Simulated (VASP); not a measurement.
# Ti8Mo7 (a cell with a defect) in VASP: notebook, part 2 of 2

VASP 6.6.1.

## (3) Relaxation of the atoms, PBEsol

INCAR

```
PREC = Accurate ; ENCUT = 450
EDIFF = 1E-7 ; ISMEAR = -1
SIGMA = 0.1 ; LREAL = F
LASPH = T ; NELM = 120
ALGO = Normal ; ISIF = 2
LWAVE = F ; LCHARG = F
GGA = PS ; IBRION = 2
NSW = 60 ; EDIFFG = -0.03
GGA_COMPAT = F ; NELMIN = 4
KPAR = 2 ; NCORE = 2
```

KPOINTS

```
Automatic mesh
0
Gamma
  2 2 2
```

POSCAR

```
Ti8Mo7
1.0
    3.1871400000     -4.7208400000      0.0000000000
    3.1871400000      4.7208400000      0.0000000000
    0.0000000000      0.0000000000      8.5014400000
Ti Mo
8 7
Direct
    0.2500000000      0.2500000000      0.2500000000
    0.2500000000      0.2500000000      0.7500000000
    0.2500000000      0.7500000000      0.2500000000
    0.2500000000      0.7500000000      0.7500000000
    0.7500000000      0.2500000000      0.2500000000
    0.7500000000      0.2500000000      0.7500000000
    0.7500000000      0.7500000000      0.2500000000
    0.7500000000      0.7500000000      0.7500000000
    0.0000000000      0.0000000000      0.5000000000
    0.0000000000      0.5000000000      0.0000000000
    0.0000000000      0.5000000000      0.5000000000
    0.5000000000      0.0000000000      0.0000000000
    0.5000000000      0.0000000000      0.5000000000
    0.5000000000      0.5000000000      0.0000000000
    0.5000000000      0.5000000000      0.5000000000
```

Potentials or basis: VASP PAW PBE potentials, release 64 (Ti_sv, Mo_sv).

Launch:

```sh
$ cat potpaw_PBE.64/Ti_sv/POTCAR potpaw_PBE.64/Mo_sv/POTCAR > POTCAR
$ mpirun -np 4 vasp_std > vasp.out
```

OUTCAR:

```text
PREC = Accurate
   ENCUT = 450
   EDIFF = 1E-7
   ISMEAR = -1
   LREAL = F
   LASPH = T
   NELM = 120
   ISIF = 2
   GGA = PS
   IBRION = 2
   NSW = 60
   EDIFFG = -0.03
   NELMIN = 4

 ion  position               nearest neighbor table
   1  0.250  0.250  0.250-   9 2.66  14 2.66  15 2.66   5 2.85   3 2.85   3 2.85   5 2.85  10 3.18
                            11 3.18  12 3.18  13 3.18
   2  0.250  0.250  0.750-   9 2.66  14 2.66  15 2.66   6 2.85   4 2.85   4 2.85   6 2.85  10 3.18
                            11 3.18  12 3.18  13 3.18
   3  0.250  0.750  0.250-  10 2.66  11 2.66  12 2.66  13 2.66   1 2.85   7 2.85   1 2.85   7 2.85
                            15 3.18   9 3.18  14 3.18
   4  0.250  0.750  0.750-  10 2.66  11 2.66  12 2.66  13 2.66   2 2.85   8 2.85   2 2.85   8 2.85
                            15 3.18   9 3.18  14 3.18
   5  0.750  0.250  0.250-  10 2.66  11 2.66  12 2.66  13 2.66   1 2.85   7 2.85   7 2.85   1 2.85
                            15 3.18   9 3.18  14 3.18
   6  0.750  0.250  0.750-  10 2.66  11 2.66  12 2.66  13 2.66   2 2.85   8 2.85   8 2.85   2 2.85
                            15 3.18   9 3.18  14 3.18
   7  0.750  0.750  0.250-   9 2.66  14 2.66  15 2.66   5 2.85   3 2.85   5 2.85   3 2.85  10 3.18
                            11 3.18  12 3.18  13 3.18
   8  0.750  0.750  0.750-   9 2.66  14 2.66  15 2.66   6 2.85   4 2.85   6 2.85   4 2.85  10 3.18
                            11 3.18  12 3.18  13 3.18
   9  0.000  0.000  0.500-   1 2.66   2 2.66   7 2.66   8 2.66  11 2.85  13 2.85  11 2.85  13 2.85
                             5 3.18   6 3.18   3 3.18   4 3.18  15 3.19  15 3.19
  10  0.000  0.500  0.000-   3 2.66   4 2.66   5 2.66   6 2.66  14 2.85  14 2.85   7 3.18   8 3.18
                             1 3.18   2 3.18  12 3.19  12 3.19
  11  0.000  0.500  0.500-   3 2.66   4 2.66   5 2.66   6 2.66   9 2.85  15 2.85   9 2.85  15 2.85
                             1 3.18   2 3.18   7 3.18   8 3.18  13 3.19  13 3.19
  12  0.500  0.000  0.000-   3 2.66   4 2.66   5 2.66   6 2.66  14 2.85  14 2.85   7 3.18   8 3.18
                             1 3.18   2 3.18  10 3.19  10 3.19
  13  0.500  0.000  0.500-   3 2.66   4 2.66   5 2.66   6 2.66   9 2.85  15 2.85  15 2.85   9 2.85
                             1 3.18   2 3.18   7 3.18   8 3.18  11 3.19  11 3.19
  14  0.500  0.500  0.000-   1 2.66   2 2.66   7 2.66   8 2.66  10 2.85  12 2.85  12 2.85  10 2.85
                             5 3.18   6 3.18   3 3.18   4 3.18
  15  0.500  0.500  0.500-   1 2.66   2 2.66   7 2.66   8 2.66  11 2.85  13 2.85  13 2.85  11 2.85
[... 185 lines left out ...]
--------------------------------------- Ionic step        1  -------------------------------------------

 number of electron     193.9999954 magnetization

 Free energy of the ion-electron system (eV)
  ---------------------------------------------------
  ext. energy  EPLUGINS =         0.00000000
  ---------------------------------------------------
  free energy    TOTEN  =      -148.35617682 eV

  energy without entropy =     -147.90117510  energy(sigma->0) =     -148.12867596

------------------------ aborting loop because EDIFF is reached ----------------------------------------

  FORCE on cell =-STRESS in cart. coord.  units (eV):
  Direction    XX          YY          ZZ          XY          YZ          ZX
  --------------------------------------------------------------------------------------
  -------------------------------------------------------------------------------------
  Total      -16.6725790    -10.7192880    -14.8815060      0.0000000      0.0000000      0.0000000
  in kB     -104.4168181    -67.1326219    -93.1997085      0.0000000      0.0000000      0.0000000
  external PRESSURE =     -88.2497162 kB  Pullay stress =       0.0000000 kB
[... 330 lines left out ...]
--------------------------------------- Ionic step        8  -------------------------------------------

 number of electron     194.0000034 magnetization

 Free energy of the ion-electron system (eV)
  ---------------------------------------------------
  ext. energy  EPLUGINS =         0.00000000
  ---------------------------------------------------
  free energy    TOTEN  =      -148.46356471 eV

  energy without entropy =     -147.99370224  energy(sigma->0) =     -148.22863348

 E-fermi :   9.2676     XC(G=0): -12.2673

 val. band max:        9.2643573992   @ k =   0.5000   0.5000   0.0000
 cond. band min:       9.2859625817   @ k =   0.5000   0.0000   0.5000
 fundamental gap:      0.0216051825
 Fermi energy:         9.2676409306

 k-point     1 :       0.0000    0.0000    0.0000
  band No.  band energies     occupation
      1     -51.1783      2.00000
      2     -51.1176      2.00000
      3     -51.0351      2.00000
      4     -51.0149      2.00000
      5     -50.9520      2.00000
      6     -50.9252      2.00000
[... 661 lines left out ...]
    108      10.6487      0.00000
    109      10.7370      0.00000
 [bands above 109 left out]

------------------------ aborting loop because EDIFF is reached ----------------------------------------

  FORCE on cell =-STRESS in cart. coord.  units (eV):
  Direction    XX          YY          ZZ          XY          YZ          ZX
  --------------------------------------------------------------------------------------
  -------------------------------------------------------------------------------------
  Total      -17.4578966    -11.9502150    -15.1159984      0.0000000      0.0000000      0.0000000
  in kB     -109.3350950    -74.8416563    -94.6682846      0.0000000      0.0000000      0.0000000
  external PRESSURE =     -92.9483453 kB  Pullay stress =       0.0000000 kB
[... 30 lines left out ...]
  FREE ENERGIE OF THE ION-ELECTRON SYSTEM (eV)
  ---------------------------------------------------
  free  energy   TOTEN  =      -148.4635647066 eV

  energy  without entropy=     -147.9937022445  energy(sigma->0) =     -148.22863348

 reached required accuracy - stopping structural energy minimisation
```

Run time: 7.4 min. Hardware: 4 MPI ranks of Intel Xeon Platinum 8375C at 2.90GHz (Ice Lake), shared host; peak memory 0.24 GiB.

What came out:

```yaml
Free_energy: -148.4636 eV
Energy_gained_by_relaxing: 7.2 meV/atom
Ionic_steps: 8
Pressure_after_relaxing: -9.3 GPa
Largest_force_after_relaxing: 0.030 eV/Å
Band_gap_on_the_k_mesh: zero (bands 97 and 98 overlap by 0.74 eV)
```

Forces on the atoms (eV/Å):
```
Ti  -0.026  0.000  0.003
Ti  -0.026  0.000 -0.003
Ti   0.000 -0.005 -0.029
Ti   0.000 -0.005  0.029
Ti   0.000  0.005 -0.029
Ti   0.000  0.005  0.029
Ti   0.026  0.000  0.003
Ti   0.026  0.000 -0.003
Mo   0.000  0.000  0.000
Mo   0.000  0.000  0.000
Mo   0.000  0.000  0.000
Mo   0.000  0.000  0.000
Mo   0.000  0.000  0.000
Mo   0.000  0.000  0.000
Mo   0.000  0.000  0.000
```

Stress tensor (GPa, compression positive):
```
-10.93   0.00   0.00
  0.00  -7.48   0.00
  0.00   0.00  -9.47
```

The path:
```tsv
step	energy change (eV)	largest force (eV/Å)	pressure (GPa)
1	0.0000	0.5008	-8.82
2	-0.0491	0.3355	-8.86
3	-0.0721	0.2413	-8.84
4	-0.0898	0.1662	-8.99
5	-0.1041	0.0736	-9.25
6	-0.1041	0.0779	-9.26
7	-0.1062	0.0424	-9.28
8	-0.1074	0.0295	-9.29
```

Final structure:
```xyz
15
Lattice="3.1871 -4.7208 0.0000 3.1871 4.7208 0.0000 0.0000 0.0000 8.5014" Properties=species:S:1:pos:R:3 pbc="T T T"
Ti    1.5970    0.0000    2.0139
Ti    1.5970    0.0000    6.4876
Ti    3.1871    2.3367    2.1441
Ti    3.1871    2.3367    6.3574
Ti    3.1871   -2.3367    2.1441
Ti    3.1871   -2.3367    6.3574
Ti    4.7773    0.0000    2.0139
Ti    4.7773    0.0000    6.4876
Mo    6.3743    0.0000    4.2507
Mo    4.7807   -2.3604    0.0000
Mo    4.7807   -2.3604    4.2507
Mo    4.7807    2.3604    0.0000
Mo    4.7807    2.3604    4.2507
Mo    3.1871    0.0000    0.0000
Mo    3.1871    0.0000    4.2507
```

Caveat: the k points lie up to 0.59 Å⁻¹ apart, too coarse for converged energies and pressures of a metal; the PAW data sets were made with another functional, which shifts forces and pressure a little.
